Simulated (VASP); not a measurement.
# LuCd (Pm-3m) in VASP: further runs, part 2 of 2

VASP 6.6.1.

### Step 5. Single point, PBEsol

This run uses another cell than the first one, of 22.31 Å³/atom.

Input file INCAR:

```
ALGO = Normal
EDIFF = 1E-6
ENCUT = 520
GGA = PS
ISIF = 2
ISMEAR = -1
LASPH = True
LCHARG = False
LREAL = False
LWAVE = False
NBANDS = 26
NELM = 100
PREC = Accurate
SIGMA = 0.1
```

Input file KPOINTS:

```
k-points
0
Gamma
  14 14 14
```

Input file POSCAR:

```
LuCd
1.0
    3.5466911060      0.0000000000      0.0000000000
    0.0000000000      3.5466911060      0.0000000000
    0.0000000000      0.0000000000      3.5466911060
Lu Cd
1 1
Direct
    0.5000000000      0.5000000000      0.5000000000
    0.0000000000      0.0000000000      0.0000000000
```

Potentials or basis: VASP PAW PBE potentials, release 64 (Lu, Cd).

On the command line:

```
> cat potpaw_PBE.64/Lu/POTCAR potpaw_PBE.64/Cd/POTCAR > POTCAR
> mpirun -np 1 vasp_std > vasp.out
```

OUTCAR:

```text
EDIFF = 1E-6
   ENCUT = 520
   GGA = PS
   ISIF = 2
   ISMEAR = -1
   LASPH = True
   LREAL = False
   NELM = 100
   PREC = Accurate

 ion  position               nearest neighbor table
   1  0.500  0.500  0.500-   2 3.07   2 3.07   2 3.07   2 3.07   2 3.07   2 3.07   2 3.07   2 3.07

   2  0.000  0.000  0.000-   1 3.07   1 3.07   1 3.07   1 3.07   1 3.07   1 3.07   1 3.07   1 3.07

  LATTYP: Found a simple cubic cell.
 ALAT       =     3.5466911060

  Lattice vectors:

 A1 = (   3.5466911060,   0.0000000000,   0.0000000000)
 A2 = (   0.0000000000,   3.5466911060,   0.0000000000)
 A3 = (   0.0000000000,   0.0000000000,   3.5466911060)

Analysis of symmetry for initial positions (statically):
=====================================================================
 Subroutine PRICEL returns:
 Original cell was already a primitive cell.

 Routine SETGRP: Setting up the symmetry group for a
 simple cubic supercell.

 Subroutine GETGRP returns: Found 48 space group operations
 (whereof 48 operations were pure point group operations)
 out of a pool of 48 trial point group operations.

The static configuration has the point symmetry O_h .

Analysis of symmetry for dynamics (positions and initial velocities):
=====================================================================
 Subroutine PRICEL returns:
 Original cell was already a primitive cell.

 Routine SETGRP: Setting up the symmetry group for a
 simple cubic supercell.

 Subroutine GETGRP returns: Found 48 space group operations
 (whereof 48 operations were pure point group operations)
 out of a pool of 48 trial point group operations.

The dynamic configuration has the point symmetry O_h .

 Subroutine INISYM returns: Found 48 space group operations
 (whereof 48 operations are pure point group operations),
 and found     1 'primitive' translations

----------------------------------------------------------------------------------------

                                     Primitive cell

  volume of cell :      44.6139

  direct lattice vectors                    reciprocal lattice vectors
     3.546691106  0.000000000  0.000000000     0.281952944  0.000000000  0.000000000
     0.000000000  3.546691106  0.000000000     0.000000000  0.281952944  0.000000000
     0.000000000  0.000000000  3.546691106     0.000000000  0.000000000  0.281952944

  length of vectors
     3.546691106  3.546691106  3.546691106     0.281952944  0.281952944  0.281952944

  position of ions in fractional coordinates (direct lattice)
     0.500000000  0.500000000  0.500000000
     0.000000000  0.000000000  0.000000000

  ion indices of the primitive-cell ions
   primitive index   ion index
                 1           1
                 2           2

----------------------------------------------------------------------------------------

 KPOINTS: k-points

Automatic generation of k-mesh.
 Grid dimensions read from file:
 generate k-points for:   14   14   14

 Generating k-lattice:

  Cartesian coordinates                     Fractional coordinates (reciprocal lattice)
     0.020139496  0.000000000  0.000000000     0.071428571  0.000000000  0.000000000
     0.000000000  0.020139496  0.000000000     0.000000000  0.071428571  0.000000000
     0.000000000  0.000000000  0.020139496     0.000000000  0.000000000  0.071428571

  Length of vectors
     0.020139496  0.020139496  0.020139496

  Shift w.r.t. Gamma in fractional coordinates (k-lattice)
     0.000000000  0.000000000  0.000000000

 Subroutine IBZKPT returns following result:
 ===========================================

 Found    120 irreducible k-points:

 Following reciprocal coordinates:
            Coordinates               Weight
  0.000000  0.000000  0.000000      1.000000
  0.071429  0.000000  0.000000      6.000000
  0.142857  0.000000  0.000000      6.000000
  0.214286  0.000000  0.000000      6.000000
  0.285714  0.000000  0.000000      6.000000
  0.357143  0.000000  0.000000      6.000000
[... 16 lines left out ...]
  0.285714  0.214286  0.000000     24.000000
  0.357143  0.214286  0.000000     24.000000
 [... further k-points ...]
   k-points           NKPTS =    120   k-points in BZ     NKDIM =    120   number of bands    NBANDS=     26
   number of dos      NEDOS =    301   number of ions     NIONS =      2
   total plane-waves  NPLWV =  21952
   dimension x,y,z NGX =    28 NGY =   28 NGZ =   28
   dimension x,y,z NGXF=    56 NGYF=   56 NGZF=   56
   ions per type =               1   1
   NGX,Y,Z   is equivalent  to a cutoff of  13.12, 13.12, 13.12 a.u.
   NGXF,Y,Z  is equivalent  to a cutoff of  26.25, 26.25, 26.25 a.u.
 SYSTEM =  unknown system
   PREC   = accura    normal or accurate (medium, high low for compatibility)
   ISTART =      0    job   : 0-new  1-cont  2-samecut
   ICHARG =      2    charge: 1-file 2-atom 10-const
   ISPIN  =      1    spin polarized calculation?
   LNONCOLLINEAR =      F non collinear calculations
   LSORBIT =      F    spin-orbit coupling
   LASPH  =      T    aspherical Exc in radial PAW
   ENCUT  =  520.0 eV  38.22 Ry    6.18 a.u.   6.59  6.59  6.59*2*pi/ulx,y,z
   NELM   =    100;   NELMIN=  2; NELMDL= -5     # of ELM steps
   EDIFF  = 0.1E-05   stopping-criterion for ELM
   LREAL  =      F    real-space projection
   EDIFFG = 0.1E-04   stopping-criterion for IOM
   NSW    =      0    number of steps for IOM
   IBRION =     -1    ionic relax: 0-MD 1-quasi-New 2-CG
   NFREE  =      0    steps in history (QN), initial steepest desc. (CG)
   ISIF   =      2    stress and relaxation
   ISYM   =      2    0-nonsym 1-usesym 2-fastsym
   POTIM  = 0.5000    time-step for ionic-motion
   TEBEG  =    0.0;   TEEND  =   0.0 temperature during run
   PSTRESS=    0.0 pullay stress
   NELECT =      37.0000    total number of electrons
   NUPDOWN=      -1.0000    fix difference up-down
   EMIN   =  10.00;   EMAX   =-10.00  energy-range for DOS
   EFERMI =   0.00;   METHOD = LEGACY
   ISMEAR =    -1;   SIGMA  =   0.10  broadening in eV -4-tet -1-fermi 0-gaus
   EFERMI_NEDOS =   21; number of points for ismear=-14 and -15
   IALGO  =     38    algorithm
   IMIX   =      4    mixing-type and parameters
     AMIX     =   0.40;   BMIX     =  1.00
     AMIX_MAG =   1.60;   BMIX_MAG =  1.00
  volume/ion in A,a.u.               =      22.31       150.53
  Fermi-wavevector in a.u.,A,eV,Ry     =   1.538103  2.906593 32.188123  2.365760
  Thomas-Fermi vector in A             =   2.644518
   LORBIT       =      0    0 simple, 1 ext, 2 COOP (PROOUT), +10 PAW based schemes
   GGA     = PS    functional components
   LHFCALC =     F    Hartree Fock is set to
   AEXX    =    0.0000 exact exchange contribution
   IVDW    =     0    specifies the selected vdW correction
   LEPSILON=     F    determine dielectric tensor
   LRPA    =     F    only Hartree local field effects (RPA)
 non-spin polarized calculation
  energy-cutoff  :      520.00
  volume of cell :       44.61
 maximum number of plane-waves:      1225
 NGX is ok and might be reduce to    28
   NGX = 13   NGY = 13   NGZ = 13

 number of electron      37.0000003 magnetization

 Free energy of the ion-electron system (eV)
  ---------------------------------------------------
  ext. energy  EPLUGINS =         0.00000000
  ---------------------------------------------------
  free energy    TOTEN  =        -6.75921411 eV

  energy without entropy =       -6.70781583  energy(sigma->0) =       -6.73351497

 E-fermi :   3.1082     XC(G=0): -11.6386

 val. band max:        3.0989920501   @ k =   0.3571   0.2143   0.2143
 cond. band min:       3.1099933748   @ k =   0.1429   0.0000   0.0000
 fundamental gap:      0.0110013247
 Fermi energy:         3.1082201719

 k-point     1 :       0.0000    0.0000    0.0000
  band No.  band energies     occupation
      1     -53.3729      2.00000
      2     -23.9613      2.00000
      3     -23.9613      2.00000
      4     -23.9613      2.00000
      5      -5.9542      2.00000
      6      -5.9542      2.00000
[... 18 lines left out ...]
     25       8.0444      0.00000
     26      12.3830      0.00000

 k-point     2 :       0.0714    0.0000    0.0000
  band No.  band energies     occupation
      1     -53.3725      2.00000
      2     -23.9726      2.00000
      3     -23.9605      2.00000
      4     -23.9605      2.00000
      5      -5.9494      2.00000
      6      -5.9338      2.00000
[... 18 lines left out ...]
     25       8.7953      0.00000
[... 608 lines left out ...]
     25      12.5944      0.00000
     26      13.2006      0.00000

 k-point    24 :       0.3571    0.2143    0.0000
  band No.  band energies     occupation
      1     -53.3644      2.00000
      2     -24.1319      2.00000
      3     -24.0305      2.00000
      4     -23.9399      2.00000
      5      -5.8038      2.00000
      6      -5.7674      2.00000
[... 18 lines left out ...]
     25      12.7009      0.00000
     26      13.2228      0.00000

 [... further k-points ...]
[... 5 lines left out ...]
  --------------------------------------------------------------------------------------
  -------------------------------------------------------------------------------------
  Total        1.1796468      1.1796468      1.1796468      0.0000000     -0.0000000      0.0000000
  in kB       42.3635628     42.3635628     42.3635628      0.0000000     -0.0000000      0.0000000
  external PRESSURE =      42.3635628 kB  Pullay stress =       0.0000000 kB

 VOLUME and BASIS-vectors are now :
 -----------------------------------------------------------------------------
  energy-cutoff  :      520.00
  volume of cell :       44.61
      direct lattice vectors                 reciprocal lattice vectors
     3.546691106  0.000000000  0.000000000     0.281952944  0.000000000  0.000000000
     0.000000000  3.546691106  0.000000000     0.000000000  0.281952944  0.000000000
     0.000000000  0.000000000  3.546691106     0.000000000  0.000000000  0.281952944

 POSITION                                       TOTAL-FORCE (eV/Angst)
 -----------------------------------------------------------------------------------
      1.77335      1.77335      1.77335         0.000000      0.000000      0.000000
      0.00000      0.00000      0.00000         0.000000      0.000000      0.000000
 -----------------------------------------------------------------------------------
    total drift:                                0.000000      0.000000      0.000000

  FREE ENERGIE OF THE ION-ELECTRON SYSTEM (eV)
  ---------------------------------------------------
  free  energy   TOTEN  =        -6.7592141083 eV

  energy  without entropy=       -6.7078158346  energy(sigma->0) =       -6.73351497
```

OSZICAR:

```text
N       E                     dE             d eps       ncg     rms          rms(c)
DAV:   1     0.212680242076E+03    0.21268E+03   -0.16106E+04  8416   0.461E+03
DAV:   2     0.120425379251E+02   -0.20064E+03   -0.19293E+03  6914   0.510E+02
DAV:   3    -0.614932390268E+01   -0.18192E+02   -0.17916E+02  8126   0.108E+02
DAV:   4    -0.709326384878E+01   -0.94394E+00   -0.93525E+00  9072   0.172E+01
DAV:   5    -0.711436931555E+01   -0.21105E-01   -0.21075E-01  7970   0.255E+00    0.537E+00
DAV:   6    -0.679780371065E+01    0.31657E+00   -0.85473E-01  7766   0.107E+01    0.330E+00
DAV:   7    -0.676772696026E+01    0.30077E-01   -0.80566E-02  8474   0.279E+00    0.154E+00
DAV:   8    -0.675914200494E+01    0.85850E-02   -0.16149E-02  8924   0.109E+00    0.126E-01
DAV:   9    -0.675917892487E+01   -0.36920E-04   -0.78286E-04  8530   0.292E-01    0.830E-02
DAV:  10    -0.675921542207E+01   -0.36497E-04   -0.12665E-04  8118   0.113E-01    0.165E-02
DAV:  11    -0.675921392343E+01    0.14986E-05   -0.80073E-06  8454   0.291E-02    0.385E-03
DAV:  12    -0.675921410832E+01   -0.18489E-06   -0.53319E-07  4178   0.827E-03
   1 F= -.67592141E+01 E0= -.67335150E+01  d E =-.513983E-01
```

Run time: 61 s. Hardware: 1 thread of AMD EPYC 9R45 (Zen 5), shared host; peak memory 0.25 GiB.

Results:

| Quantity | Value |
| --- | --- |
| Free energy | -6.7592 eV |
| Pressure | 4.2 GPa |
| Band gap on the k mesh | zero (an odd number of electrons rules out a gap without spin polarisation) |

Levels at points of the mesh, in eV from the Fermi level:
```csv
k point,band 16,band 17,band 18,band 19,band 20,band 21,band 22,band 23
"(0.00, 0.00, 0.00)",-5.18,-5.17,0.23,0.23,4.70,4.70,4.70,4.94
"(0.50, 0.00, 0.00)",-5.15,-4.44,-4.22,0.31,1.51,1.51,4.60,5.78
"(0.50, 0.50, 0.00)",-5.15,-3.75,-0.66,-0.66,-0.05,3.29,3.29,6.04
"(0.50, 0.50, 0.50)",-5.16,-2.00,-2.00,-2.00,0.70,5.01,5.01,5.01
```

Caveat: the cell stands under pressure; the PAW data sets were made with another functional, which shifts forces and pressure a little; spin-orbit coupling is left out, which moves the levels of the heavy elements.

### Step 6. Single point, PBEsol

This run uses another cell than the first one, of 22.85 Å³/atom.

Input file INCAR:

```
PREC     = Accurate       # precision mode
ENCUT    = 520            # plane-wave cutoff, eV
EDIFF    = 1E-7           # SCF threshold, eV
ISMEAR   = -1             # smearing method
SIGMA    = 0.1            # smearing width, eV
LREAL    = False          # projectors in reciprocal space
LASPH    = True           # aspherical terms in the spheres
NELM     = 100            # most SCF steps
ALGO     = Normal         # electronic algorithm
ISIF     = 2              # what is computed and relaxed
LWAVE    = False          # write WAVECAR
LCHARG   = False          # write CHGCAR
GGA      = PS             # functional
NBANDS   = 26             # bands
```

Input file KPOINTS:

```
regular mesh
0
Gamma
  14 14 14
```

Input file POSCAR:

```
LuCd
1.0
    3.5751241883      0.0000000000      0.0000000000
    0.0000000000      3.5751241883      0.0000000000
    0.0000000000      0.0000000000      3.5751241883
Lu Cd
1 1
Direct
    0.5000000000      0.5000000000      0.5000000000
    0.0000000000      0.0000000000      0.0000000000
```

Potentials or basis: VASP PAW PBE potentials, release 64 (Lu, Cd).

On the command line:

```
> cat potpaw_PBE.64/Lu/POTCAR potpaw_PBE.64/Cd/POTCAR > POTCAR
> mpirun -np 1 vasp_std > vasp.out
```

It took 74 s on 1 thread of AMD EPYC 9R45 (Zen 5), shared host; peak memory 0.25 GiB.

Results (log left out):

```
Free energy            : -6.7814 eV
Pressure               : 2.3 GPa
Band gap on the k mesh : zero (an odd number of electrons rules out a gap without spin polarisation)
```

Levels at points of the mesh, in eV from the Fermi level:
```tsv
k point	band 17	band 18	band 19	band 20	band 21	band 22
(0.00, 0.00, 0.00)	-5.22	0.24	0.24	4.60	4.60	4.60
(0.50, 0.00, 0.00)	-4.37	-4.21	0.34	1.49	1.49	4.50
(0.50, 0.50, 0.00)	-3.70	-0.68	-0.68	-0.09	3.22	3.22
(0.50, 0.50, 0.50)	-1.93	-1.93	-1.93	0.61	4.86	4.86
```

Caveat: the PAW data sets were made with another functional, which shifts forces and pressure a little; spin-orbit coupling is left out, which moves the levels of the heavy elements.

### Step 7. Overview

| cell | gap on the mesh (eV) | pressure (GPa) |
| --- | --- | --- |
| a = 3.428 Å, 2 atoms | none | 15.4 |
| a = 3.475 Å, 2 atoms | none | 10.4 |
| a = 3.509 Å, 2 atoms | none | 7.3 |
| a = 3.547 Å, 2 atoms | none | 4.2 |
| a = 3.575 Å, 2 atoms | none | 2.3 |

Alike in all rows: task single point; level PBEsol; potentials or basis VASP PAW PBE potentials, release 64 (Lu, Cd); no spin polarisation; k mesh 14 × 14 × 14; cutoff (eV) 520; smearing fermi-dirac 0.1 eV.

Caveats: the PAW data sets were made with another functional, which shifts forces and pressure a little; spin-orbit coupling is left out, which moves the levels of the heavy elements; the cell stands under pressure (at least some runs).

Total energies depend on the potentials used, so only differences within one code and one set of settings carry meaning.
